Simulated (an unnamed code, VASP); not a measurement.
# Cross-check of Pa between VASP and the unnamed code

One calculation is typed for both programs; each brings its own data sets and cutoff. How far apart do they land?

Main program and level: unnamed code; plane waves, with VASP 6.6.1 beside it; single point at PBEsol.

## Step 1: Set-up

The structure is tetragonal, space group I4/mmm (No. 139). Conventional cell: a = 3.925 Å, b = 3.925 Å, c = 3.238 Å, α = 90.00°, β = 90.00°, γ = 90.00°. Nearest to Pa lie 10 Pa at 3.21 to 3.24 Å.

## Step 2: VASP: single point, PBEsol

A single point gives forces, pressure and levels at one fixed geometry, so differences don't come from the geometry; what else differs is listed under the comparison.

Lines of VASP's logs that name or quote its potential files are left out.

The input, INCAR:

```
SYSTEM = Pa
PREC = Accurate
ENCUT = 400
EDIFF = 1E-06
NELM = 100
ISMEAR = -1
SIGMA = 0.05
LREAL = .FALSE.
ALGO = Normal
GGA = PS
NBANDS = 12
LORBIT = 11
LWAVE = .FALSE.
LCHARG = .FALSE.
KPAR = 2
ISIF = 2
```

The input, POSCAR:

```
Pa
1.0
   -1.9625000000      1.9625000000      1.6190000000
    1.9625000000     -1.9625000000      1.6190000000
    1.9625000000      1.9625000000     -1.6190000000
Pa
1
Direct
    0.0000000000      0.0000000000      0.0000000000
```

The input, KPOINTS:

```
Automatic mesh
0
Gamma
9 9 9
0 0 0
```

The projector-augmented-wave data sets are Pa (PBE family, release 64).

On the command line:

```
mpirun -np 2 vasp_std
```

Numbers of over 12 decimals in the logs are rounded to 6 here.

The log of the run:

```text
[banner, memory and clock lines left out]
running    2 mpi-ranks, on    1 nodes
 distrk:  each k-point on    1 cores,    2 groups
 distr:  one band on    1 cores,    1 groups

 POSCAR found type information on POSCAR Pa
 POSCAR found :  1 types and       1 ions
|                                                                             |
|               ----> ADVICE to this user running VASP <----                  |
|                                                                             |
|     You enforced a specific xc type in the INCAR file but a different       |
|     [... a line on the potential file left out ...]
|     I HOPE YOU KNOW WHAT YOU ARE DOING!                                     |
|                                                                             |

 LDA part: xc-table for (Slater+PW92), standard interpolation
 POSCAR, INCAR and KPOINTS ok, starting setup
 FFT: planning ... GRIDC
 FFT: planning ... GRID_SOFT
 FFT: planning ... GRID
 WAVECAR not read
 entering main loop
       N       E                     dE             d eps       ncg     rms          rms(c)
DAV:   1     0.948849101420E+02    0.94885E+02   -0.45599E+03  1808   0.912E+02
DAV:   2    -0.207258952341E+01   -0.96957E+02   -0.93211E+02  2088   0.228E+02
DAV:   3    -0.982703480333E+01   -0.77544E+01   -0.73999E+01  2304   0.749E+01
DAV:   4    -0.104142912198E+02   -0.58726E+00   -0.57692E+00  3288   0.180E+01
DAV:   5    -0.104234996941E+02   -0.92085E-02   -0.92027E-02  2744   0.209E+00    0.262E+01
DAV:   6    -0.102216742574E+02    0.20183E+00   -0.73692E-01  2944   0.692E+00    0.137E+01
DAV:   7    -0.102006498017E+02    0.21024E-01   -0.56469E-02  3024   0.153E+00    0.379E+00
DAV:   8    -0.101999409641E+02    0.70884E-03   -0.57399E-03  2884   0.655E-01    0.170E-01
DAV:   9    -0.101998952128E+02    0.45751E-04   -0.57051E-04  2940   0.227E-01    0.867E-02
DAV:  10    -0.101998954949E+02   -0.28208E-06   -0.22829E-04  2732   0.138E-01    0.302E-02
DAV:  11    -0.101998888730E+02    0.66220E-05   -0.44166E-05  2760   0.649E-02    0.610E-03
DAV:  12    -0.101998886314E+02    0.24161E-06   -0.14350E-06  1840   0.120E-02
   1 F= -.10199889E+02 E0= -.10189330E+02  d E =-.211176E-01
```

Parts of OUTCAR (step 2):

```text
ion  position               nearest neighbor table
   1  0.000  0.000  0.000-

  LATTYP: Found a body centered tetragonal cell.
 ALAT       =     3.9250000000
 C/A-ratio  =     0.8249681529

 Subroutine GETGRP returns: Found 16 space group operations
 (whereof 16 operations were pure point group operations)

The static configuration has the point symmetry D_4h.

 Found     75 irreducible k-points:

   k-points           NKPTS =     75   k-points in BZ     NKDIM =     75   number of bands    NBANDS=     12

   dimension x,y,z NGX =    24 NGY =   24 NGZ =   24
   dimension x,y,z NGXF=    48 NGYF=   48 NGZF=   48

   ENCUT  =  400.0 eV  29.40 Ry    5.42 a.u.   5.24  5.24  5.24*2*pi/ulx,y,z

   NELECT =      13.0000    total number of electrons

 k-points in reciprocal lattice and weights: Automatic mesh
   0.00000000  0.00000000  0.00000000       0.001
   0.11111111  0.00000000 -0.00000000       0.011
   0.22222222  0.00000000 -0.00000000       0.011
   0.33333333  0.00000000  0.00000000       0.011
   0.44444444  0.00000000 -0.00000000       0.011
   0.11111111  0.11111111 -0.00000000       0.011
   0.22222222  0.11111111 -0.00000000       0.022
   0.33333333  0.11111111 -0.00000000       0.022
   0.44444444  0.11111111  0.00000000       0.022
[...]
-0.44444444  0.44444444  0.44444444       0.005
  -0.44444444 -0.44444444  0.44444444       0.003

 average (electrostatic) potential at core
       1 -83.0623

 E-fermi :  12.6030

 k-point     1 :       0.0000    0.0000    0.0000
  band No.  band energies     occupation
    ...
      4      -3.4846      2.00000
      5       7.9811      2.00000
      6      12.3410      1.98946
      7      12.3410      1.98946
      8      12.4853      1.82662
      9      13.2582      0.00000
     10      14.5432      0.00000
     11      14.5432      0.00000
     12      15.4284      0.00000

 k-point     2 :       0.1111    0.0000   -0.0000
  band No.  band energies     occupation
    ...
      3      -4.1171      2.00000
      4      -3.7878      2.00000
      5       8.8278      2.00000
      6      12.0056      1.99999
      7      12.0972      1.99992
      8      12.8069      0.03328
      9      13.1661      0.00003
     10      14.4227      0.00000
     11      14.5758      0.00000
     12      14.6290      0.00000

 k-point     3 :       0.2222    0.0000   -0.0000
  band No.  band energies     occupation
    ...
      3      -4.4894      2.00000
      4      -4.0289      2.00000
      5       9.9825      2.00000
      6      11.5062      2.00000
      7      12.3258      1.99220
      8      13.0162      0.00051
      9      13.1708      0.00002
     10      14.0662      0.00000
     11      14.4261      0.00000
     12      14.6801      0.00000

  Total       -0.6273617     -0.6273617     -0.9087593      0.0000000     -0.0000000      0.0000000
  in kB      -40.2997568    -40.2997568    -58.3758596      0.0000000     -0.0000000      0.0000000
  external PRESSURE =     -46.3251244 kB  Pullay stress =       0.0000000 kB

  energy-cutoff  :      400.00
  volume of cell :       24.94
      direct lattice vectors                 reciprocal lattice vectors
    -1.962500000  1.962500000  1.619000000     0.000000000  0.254777070  0.308832613
     1.962500000 -1.962500000  1.619000000     0.254777070  0.000000000  0.308832613
     1.962500000  1.962500000 -1.619000000     0.254777070  0.254777070  0.000000000

 POSITION                                       TOTAL-FORCE (eV/Angst)
 -----------------------------------------------------------------------------------
      0.00000      0.00000      0.00000         0.000000     -0.000000     -0.000000
 -----------------------------------------------------------------------------------
    total drift:                               -0.000000     -0.000000      0.000000

  FREE ENERGIE OF THE ION-ELECTRON SYSTEM (eV)
  ---------------------------------------------------
  free  energy   TOTEN  =       -10.1998886314 eV

  energy  without entropy=      -10.1787709962  energy(sigma->0) =      -10.18932981

 total charge
# of ion       s       p       d       f       tot
--------------------------------------------------
    1        2.251   5.780   1.707   1.329  11.067

[... 3 further parts left out ...]
```

The run ends at a pressure of -4.63 GPa.

## Step 3: unnamed code: single point, PBEsol

The unnamed code runs on its default PAW (the set named soft_2) files.

The same cell, functional, mesh and smearing now go to the unnamed code, which takes its cutoff from its data sets.

The input, input.yaml:

```yaml
crystal:
  lattice:
    - [-1.9625, 1.9625, 1.619]
    - [1.9625, -1.9625, 1.619]
    - [1.9625, 1.9625, -1.619]
  atoms:
    - { symbol: Pa, position: [0.0, 0.0, 0.0] }
hamiltonian:
  xc: pbesol
  pseudopotentials: { kind: paw }
kpoints:
  mp_grid: { grid: [9, 9, 9] }
scf:
  occupations: { method: fermi_dirac, width: 0.05 }
  n_extra_bands: 4
output:
  forces: true
  stress: true
  eigenvalues: true
  write_density: true
  write_potential: true
  elf: true
  volumetric_format: npy
```

On the command line:

```
dft run input.yaml --threads 2 --pin off --max-ram 4608MiB --backend cpu --events-out ev --progress --plain --runs-dir out
```

The log of the run:

```text
scf.n_extra_bands = 4 over 7 filled bands (N_el = 13.0): the run solves 11 bands
Engine: dft, aarch64-unknown-linux-gnu
Pseudopotentials: kind: paw
Pseudopotential: Pa, paw, valence charge 13, recommended cutoff 420 eV (normal), Pa.paw
Functional definition: PBEsol
  exchange = pbesol_x
  correlation = pbesol_c
Crystal: 1 atoms, lattice volume = 24.942 Å³
Basis set: ecut = 420 eV, 513 PW (Γ), exchange–correlation on 48×48×48 points (8 copies of the dense FFT grid, shifted against one another)
Bands: 11, of which v1, the nominal top of the filled ones, is band 7 counted from 1 (6 counted from 0)
Symmetry: 16 space group operations
Space group: I4/mmm (ITA 139), of the structure as read, at distance tolerance 2.9e-5 Å
k-points: 75 of 729
Non-local potential: Pa, projectors of the file, l = 0: 3, l = 1: 2, l = 2: 2, l = 3: 3
PAW form: soft (Blöchl's): semilocal exchange-correlation on the pseudo side does not see the compensation charge
PAW frozen core: Pa, regenerated for the run's functional, and the local potential with it (the file was generated under x = pbe(κ = 0.804, μ = 0.219515), c = pbe(β = 0.066725))
PAW one-centre angular grid: Pa, 590 points (default); XC on 64 Gauss nodes
Initial density: superposition of atomic densities (neutral atoms: chi_scale 0, normalization atom), corrected by the library's trained network
Initial wavefunctions: pseudopotential atomic-orbital guess
Functional: x = pbesol(κ = 0.804, μ = 0.123457), c = pbesol(β = 0.046)
SCF iter   1: F=—  HF=-13466.847047 eV  |F-HF|=—  |Δ(HF+E_count)|=         —  Δρ=1.08e-2  dr2=1.01e-2  ethr=1.77e-3  ⟨swp⟩=5.3  Hψ=4317  notcnv=0
preconditioner: auto → none  [metal: Δε(μ)=0.011 eV  Ē_g=11.664 eV  σ=0.050 eV  W_gap=0.06  n_scr=4 (ndim 8)  ℏωp=24.7 eV  f_vac=0.000  D(μ)=2.60/eV (n_scr^D=34)  sad-step TF]
SCF iter   2: F=—  HF=-13466.849043 eV  |F-HF|=—  |Δ(HF+E_count)|=   2.00e-3  Δρ=5.91e-3  dr2=2.41e-3  ethr=7.74e-5  ⟨swp⟩=2.5  Hψ=1893  notcnv=0
SCF iter   3: F=—  HF=-13466.849908 eV  |F-HF|=—  |Δ(HF+E_count)|=   8.65e-4  Δρ=9.58e-4  dr2=2.21e-4  ethr=1.85e-5  ⟨swp⟩=1.0  Hψ=825  notcnv=0
SCF iter   4: F=—  HF=-13466.849883 eV  |F-HF|=—  |Δ(HF+E_count)|=   2.52e-5  Δρ=5.20e-4  dr2=6.83e-5  ethr=1.70e-6  ⟨swp⟩=2.2  Hψ=1301  notcnv=0
SCF iter   5: F=—  HF=-13466.849879 eV  |F-HF|=—  |Δ(HF+E_count)|=   3.89e-6  Δρ=2.13e-4  dr2=1.19e-5  ethr=5.25e-7  ⟨swp⟩=1.8  Hψ=931  notcnv=0
SCF iter   6: F=—  HF=-13466.849877 eV  |F-HF|=—  |Δ(HF+E_count)|=   1.56e-6  Δρ=3.65e-5  dr2=3.38e-7  ethr=9.17e-8  ⟨swp⟩=2.4  Hψ=1143  notcnv=0
SCF iter   7: F=-13466.849877 eV  HF=-13466.849877 eV  |F-HF|=6.55e-10  |Δ(HF+E_count)|=   5.54e-8  Δρ=3.88e-6  dr2=1.47e-9  ethr=7.69e-10  ⟨swp⟩=9.0  Hψ=5789  notcnv=0
SCF 1 converged in 7 iterations: F = -13466.849877 eV  dr2 = 1.47e-9
  greatest PAW one-centre occupation: 0.985 electrons in one spin orbital (limit 2), on the Pa atom at site 0 (counted from 0), in its partial waves of l = 0
SCF converged after 7 iterations
Free energy (F): -13466.849877 eV
Harris-Foulkes:  -13466.849877 eV  (|F-HF|=6.55e-10)
Internal energy: -13466.827637 eV  (E = F + TS)
E sigma→0 (E₀):  -13466.838757 eV
Entropy (-TS):   -0.022241 eV (-22.241 meV/atom)
Fermi energy:    19.871834 eV
--- Per-component energies (eV) ---
  E_band       = 60.408004
  E_kinetic    = 251.433094
  E_local      = -286.230380  (includes V_loc(G=0)·N_el)
  E_nonlocal   = 191.588461
  E_hartree    = 93.063034
  E_xc         = -235.267723
  E_vxc        = -180.575088  (∫ρ·V_xc dr)
  E_paw        = -12280.470507  (= ΣΔE_a)
  E_vpaw       = -101.933652  (= ΣTr[D̂ρ^β])
  E_aug_tail   = 0.000004  (compensation charges beyond the density's cutoff)
  E_ewald      = -1201.101381
  E_core_change = 0.157762  (= ΣΔE_core)
  E_smearing   = -0.022241  (= −TS)
  E_closure    = -0.000000  (closes the sum)
  Σ components = -13466.849877   (vs F -13466.849877, Δ=0.00e0)
--- Forces (eV/Å), atoms counted from 1 ---
  atom   1  Pa     0.00000000     0.00000000    -0.00000000
  max |Σ_I F_I| component: 9.86e-32 eV/Å
--- Stress (GPa, compression-positive) ---
       -4.493917      -0.000000      -0.000000
       -0.000000      -4.493917       0.000000
        0.000000       0.000000      -6.257353
  P = ⅓ Tr σ = -5.0817 GPa (-50.817 kbar)
--- Band table (eV; the first three rows and the last of 75) ---
  k-point 0: bands = [... 3 lower, 3.8497, 15.2804, 19.5836, 19.5836, 19.7925, 20.5009, 21.7738, 21.7738]
  k-point 1: bands = [... 3 lower, 3.7456, 15.9384, 19.2861, 19.5664, 20.2609, 20.5410, 21.7586, 21.8063]
  k-point 2: bands = [... 3 lower, 3.4913, 16.8796, 19.5127, 19.5268, 20.6591, 20.7270, 21.4476, 21.7770]
  k-point 74: bands = [... 3 lower, 2.1887, 16.1472, 16.7162, 20.4340, 20.9964, 21.0305, 21.3098, 22.1356]
```

Elapsed: 1.3 s, on 2 threads of Arm Neoverse V1, shared host; peak memory 0.3 GiB; 2.3 s of CPU time.

The run ends at a pressure of -5.08 GPa.

## Step 4: Side by side

Known differences besides the potentials themselves: the cutoff is 420 eV in the unnamed code and 400 eV in VASP; the unnamed code makes its cores anew for this functional, VASP keeps those of its PBE data sets; VASP leaves aspherical gradient terms in its spheres out (LASPH is not set), the unnamed code keeps them. Total energies have different zeros and are not compared.

Both answers:

```csv
quantity,unnamed code,VASP,difference
pressure (GPa),-5.08,-4.63,-0.45
pressure without the unnamed code's Pulay correction (GPa),-5.13,-4.63,-0.50
```

The unnamed code's pressure holds a Pulay correction of 0.05 GPa; VASP's holds none.

## Step 5: Results

```
difference in pressure (single point, PBEsol) : -0.45 GPa
```

**Reading.** The difference in pressure is -0.45 GPa (single point, PBEsol), within the 1 GPa picked in this series as the mark of a large difference. How closely two codes agree says nothing of how well the functional describes the real material.

[Lines on the potential files, build, host, timing and source positions are cut from VASP's logs without a mark.]

[Logs are printed without paths, hosts, clocks, repeated set-up lines and the standing remarks that a program may print on its own settings, such as how far it seeks lower states.]

[Hosts, paths, dates, database ids (printed as entryN), source tags and the programs' standing remarks are cut or masked in the printed files.]
